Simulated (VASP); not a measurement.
# SrIr2 (Fd-3m) in VASP: further runs, part 2 of 2

VASP 6.6.1. The steps go on from the part before.

## 3. Single point, BLYP+D3(BJ)

This run uses another cell than the first one, of 18.89 Å³/atom.

Contents of INCAR:

```
SYSTEM = SrIr2
AGGAC = 1.0 ; AGGAX = 1.0
ALDAC = 0.0 ; ALDAX = 1.0
ALGO = Normal ; EDIFF = 1E-7
ENCUT = 520 ; GGA = B5
ISIF = 2 ; ISMEAR = 1
IVDW = 12 ; LASPH = .True.
LCHARG = .False. ; LREAL = .False.
LWAVE = .False. ; NBANDS = 37
NELM = 60 ; PREC = Accurate
SIGMA = 0.15 ; VDW_A1 = 0.4298
VDW_A2 = 4.2359 ; VDW_S6 = 1.0
VDW_S8 = 2.6996
```

Contents of KPOINTS:

```
k-points
0
Gamma
  6 6 6
  0 0 0
```

Contents of POSCAR:

```
SrIr2
1.0
    0.0000000000      3.8410032927      3.8410032927
    3.8410032927      0.0000000000      3.8410032927
    3.8410032927      3.8410032927      0.0000000000
Sr Ir
2 4
Direct
    0.0000000000      0.0000000000      0.0000000000
    0.2500000000      0.2500000000      0.2500000000
    0.6250000000      0.6250000000      0.6250000000
    0.1250000000      0.6250000000      0.6250000000
    0.6250000000      0.6250000000      0.1250000000
    0.6250000000      0.1250000000      0.6250000000
```

Potentials or basis: VASP PAW PBE potentials, release 64 (Sr_sv, Ir).

On the command line:

```bash
cat potpaw_PBE.64/Sr_sv/POTCAR potpaw_PBE.64/Ir/POTCAR > POTCAR
mpirun -np 1 vasp_std > vasp.out
```

OUTCAR:

```text
SYSTEM = SrIr2
   EDIFF = 1E-7
   ENCUT = 520
   GGA = B5
   ISIF = 2
   ISMEAR = 1
   IVDW = 12
   LASPH = .True.
   LREAL = .False.
   NELM = 60
   PREC = Accurate
 IVDW          = 12

 ion  position               nearest neighbor table
   1  0.000  0.000  0.000-   5 3.18   3 3.18   3 3.18   4 3.18   3 3.18   6 3.18   6 3.18   4 3.18
                             6 3.18   5 3.18   4 3.18   5 3.18   2 3.33   2 3.33   2 3.33   2 3.33
   2  0.250  0.250  0.250-   5 3.18   4 3.18   6 3.18   3 3.18   3 3.18   3 3.18   4 3.18   4 3.18
                             5 3.18   6 3.18   5 3.18   6 3.18   1 3.33   1 3.33   1 3.33   1 3.33
   3  0.625  0.625  0.625-   4 2.72   5 2.72   6 2.72   5 2.72   6 2.72   4 2.72   1 3.18   2 3.18
                             1 3.18   2 3.18   1 3.18   2 3.18
   4  0.125  0.625  0.625-   3 2.72   5 2.72   6 2.72   3 2.72   5 2.72   6 2.72   1 3.18   2 3.18
                             2 3.18   1 3.18   2 3.18   1 3.18
   5  0.625  0.625  0.125-   3 2.72   3 2.72   4 2.72   6 2.72   6 2.72   4 2.72   1 3.18   2 3.18
                             1 3.18   2 3.18   1 3.18   2 3.18
   6  0.625  0.125  0.625-   3 2.72   5 2.72   3 2.72   4 2.72   5 2.72   4 2.72   1 3.18   2 3.18
                             1 3.18   2 3.18   1 3.18   2 3.18

  LATTYP: Found a face centered cubic cell.
 ALAT       =     7.6820065854

  Lattice vectors:

 A1 = (   0.0000000000,   3.8410032927,   3.8410032927)
 A2 = (   3.8410032927,   0.0000000000,   3.8410032927)
 A3 = (   3.8410032927,   3.8410032927,   0.0000000000)

Analysis of symmetry for initial positions (statically):
=====================================================================
 Subroutine PRICEL returns:
 Original cell was already a primitive cell.

 Routine SETGRP: Setting up the symmetry group for a
 face centered cubic supercell.

 Subroutine GETGRP returns: Found 48 space group operations
 (whereof 24 operations were pure point group operations)
 out of a pool of 48 trial point group operations.

The static configuration has the point symmetry T_d .
 The point group associated with its full space group is O_h .

Analysis of symmetry for dynamics (positions and initial velocities):
=====================================================================
 Subroutine PRICEL returns:
 Original cell was already a primitive cell.

 Routine SETGRP: Setting up the symmetry group for a
 face centered cubic supercell.

 Subroutine GETGRP returns: Found 48 space group operations
 (whereof 24 operations were pure point group operations)
 out of a pool of 48 trial point group operations.

The dynamic configuration has the point symmetry T_d .
 The point group associated with its full space group is O_h .

 Subroutine INISYM returns: Found 48 space group operations
 (whereof 24 operations are pure point group operations),
 and found     1 'primitive' translations

----------------------------------------------------------------------------------------

                                     Primitive cell

  volume of cell :     113.3350

  direct lattice vectors                    reciprocal lattice vectors
     0.000000000  3.841003293  3.841003293    -0.130174322  0.130174322  0.130174322
     3.841003293  0.000000000  3.841003293     0.130174322 -0.130174322  0.130174322
[... 51 lines left out ...]
  0.166667  0.000000  0.000000      8.000000
  0.333333  0.000000  0.000000      8.000000
  0.500000  0.000000  0.000000      4.000000
  0.166667  0.166667  0.000000      6.000000
  0.333333  0.166667  0.000000     24.000000
[... 8 lines left out ...]
 -0.333333  0.333333  0.166667     24.000000
 -0.333333  0.500000  0.166667     12.000000
   k-points           NKPTS =     16   k-points in BZ     NKDIM =     16   number of bands    NBANDS=     37
   number of dos      NEDOS =    301   number of ions     NIONS =      6
   total plane-waves  NPLWV =  64000
   dimension x,y,z NGX =    40 NGY =   40 NGZ =   40
   dimension x,y,z NGXF=    80 NGYF=   80 NGZF=   80
   ions per type =               2   4
   NGX,Y,Z   is equivalent  to a cutoff of  12.24, 12.24, 12.24 a.u.
   NGXF,Y,Z  is equivalent  to a cutoff of  24.48, 24.48, 24.48 a.u.
 SYSTEM =  SrIr2
   PREC   = accura    normal or accurate (medium, high low for compatibility)
   ISTART =      0    job   : 0-new  1-cont  2-samecut
   ICHARG =      2    charge: 1-file 2-atom 10-const
   ISPIN  =      1    spin polarized calculation?
   LNONCOLLINEAR =      F non collinear calculations
   LSORBIT =      F    spin-orbit coupling
   LASPH  =      T    aspherical Exc in radial PAW
   ENCUT  =  520.0 eV  38.22 Ry    6.18 a.u.  10.10 10.10 10.10*2*pi/ulx,y,z
   NELM   =     60;   NELMIN=  2; NELMDL= -5     # of ELM steps
   EDIFF  = 0.1E-06   stopping-criterion for ELM
   LREAL  =      F    real-space projection
   EDIFFG = 0.1E-05   stopping-criterion for IOM
   NSW    =      0    number of steps for IOM
   IBRION =     -1    ionic relax: 0-MD 1-quasi-New 2-CG
   NFREE  =      0    steps in history (QN), initial steepest desc. (CG)
   ISIF   =      2    stress and relaxation
   ISYM   =      2    0-nonsym 1-usesym 2-fastsym
   POTIM  = 0.5000    time-step for ionic-motion
   TEBEG  =    0.0;   TEEND  =   0.0 temperature during run
   PSTRESS=    0.0 pullay stress
   NELECT =      56.0000    total number of electrons
   NUPDOWN=      -1.0000    fix difference up-down
   EMIN   =  10.00;   EMAX   =-10.00  energy-range for DOS
   EFERMI =   0.00;   METHOD = LEGACY
   ISMEAR =     1;   SIGMA  =   0.15  broadening in eV -4-tet -1-fermi 0-gaus
   EFERMI_NEDOS =   21; number of points for ismear=-14 and -15
   IALGO  =     38    algorithm
   IMIX   =      4    mixing-type and parameters
     AMIX     =   0.40;   BMIX     =  1.00
     AMIX_MAG =   1.60;   BMIX_MAG =  1.00
  volume/ion in A,a.u.               =      18.89       127.47
  Fermi-wavevector in a.u.,A,eV,Ry     =   1.294244  2.445767 22.790678  1.675068
  Thomas-Fermi vector in A             =   2.425839
   LORBIT       =      0    0 simple, 1 ext, 2 COOP (PROOUT), +10 PAW based schemes
   GGA     = B5    functional components
   LHFCALC =     F    Hartree Fock is set to
   AEXX    =    0.0000 exact exchange contribution
   IVDW    =    12    specifies the selected vdW correction
   LEPSILON=     F    determine dielectric tensor
   LRPA    =     F    only Hartree local field effects (RPA)
 non-spin polarized calculation
 Methfessel and Paxton  Order N= 1 SIGMA  =   0.15
  energy-cutoff  :      520.00
  volume of cell :      113.33
 maximum number of plane-waves:      3119
   NGX = 21   NGY = 21   NGZ = 21

 number of electron      56.0000002 magnetization

 Free energy of the ion-electron system (eV)
  ---------------------------------------------------
  ext. energy  EPLUGINS =         0.00000000
  ---------------------------------------------------
  free energy    TOTEN  =       -34.17454570 eV

  energy without entropy =      -34.16881076  energy(sigma->0) =      -34.17263405

 E-fermi :   6.6968     XC(G=0): -11.2604

 val. band max:        6.6846044604   @ k =   0.3333   0.1667   0.0000
 cond. band min:       6.7119082109   @ k =   0.5000   0.0000   0.0000
 fundamental gap:      0.0273037504
 Fermi energy:         6.6968487670

 k-point     1 :       0.0000    0.0000    0.0000
  band No.  band energies     occupation
      1     -27.6411      2.00000
      2     -27.4293      2.00000
      3     -10.0567      2.00000
      4     -10.0567      2.00000
      5     -10.0567      2.00000
      6      -9.5270      2.00000
[... 629 lines left out ...]
     36      11.1085      0.00000
     37      12.2000      0.00000

------------------------ aborting loop because EDIFF is reached ----------------------------------------

 Edisp (eV)   -7.95694

 E8    (eV) :    -6.1799

  FORCE on cell =-STRESS in cart. coord.  units (eV):
  Direction    XX          YY          ZZ          XY          YZ          ZX
  --------------------------------------------------------------------------------------
  -------------------------------------------------------------------------------------
  Total       0.91872     0.91872     0.91872     0.00000     0.00000     0.00000
  in kB      12.98769    12.98769    12.98769     0.00000     0.00000     0.00000
  external pressure =       12.99 kB  Pullay stress =        0.00 kB

 VOLUME and BASIS-vectors are now :
 -----------------------------------------------------------------------------
  energy-cutoff  :      520.00
  volume of cell :      113.33
      direct lattice vectors                 reciprocal lattice vectors
     0.000000000  3.841003293  3.841003293    -0.130174322  0.130174322  0.130174322
     3.841003293  0.000000000  3.841003293     0.130174322 -0.130174322  0.130174322
     3.841003293  3.841003293  0.000000000     0.130174322  0.130174322 -0.130174322

 POSITION                                       TOTAL-FORCE (eV/Angst)
 -----------------------------------------------------------------------------------
      0.00000      0.00000      0.00000         0.000000      0.000000      0.000000
      1.92050      1.92050      1.92050        -0.000000     -0.000000     -0.000000
      4.80125      4.80125      4.80125         0.000000      0.000000      0.000000
      4.80125      2.88075      2.88075         0.000000      0.000000      0.000000
      2.88075      2.88075      4.80125         0.000000      0.000000      0.000000
      2.88075      4.80125      2.88075         0.000000      0.000000      0.000000
 -----------------------------------------------------------------------------------
    total drift:                                0.000000      0.000000      0.000000

  FREE ENERGIE OF THE ION-ELECTRON SYSTEM (eV)
  ---------------------------------------------------
  free  energy   TOTEN  =       -42.1314846660 eV

  energy  without entropy=      -42.1257497223  energy(sigma->0) =      -42.12957302
```

Run time: 70 s. Hardware: 1 thread of Intel Xeon 6975P-C (Granite Rapids), shared host; peak memory 0.27 GiB.

Results:

* Free energy: -42.1315 eV
* Pressure: 1.3 GPa
* Band gap on the k mesh: zero (bands 28 and 29 overlap by 1.11 eV)
* Dispersion energy per atom: -1.326 eV

Levels at points of the mesh, in eV from the Fermi level:
```csv
k point,band 26,band 27,band 28,band 29,band 30,band 31
"(0.00, 0.00, 0.00)",-0.19,0.93,0.93,1.52,1.52,1.52
"(0.50, 0.00, 0.00)",-0.42,-0.37,0.02,0.02,2.07,2.30
"(0.50, 0.50, 0.00)",-1.57,-0.31,-0.31,-0.18,-0.18,1.99
```

Caveat: the PAW data sets were made with another functional, which shifts forces and pressure a little; spin-orbit coupling is left out, which moves the levels of the heavy elements.
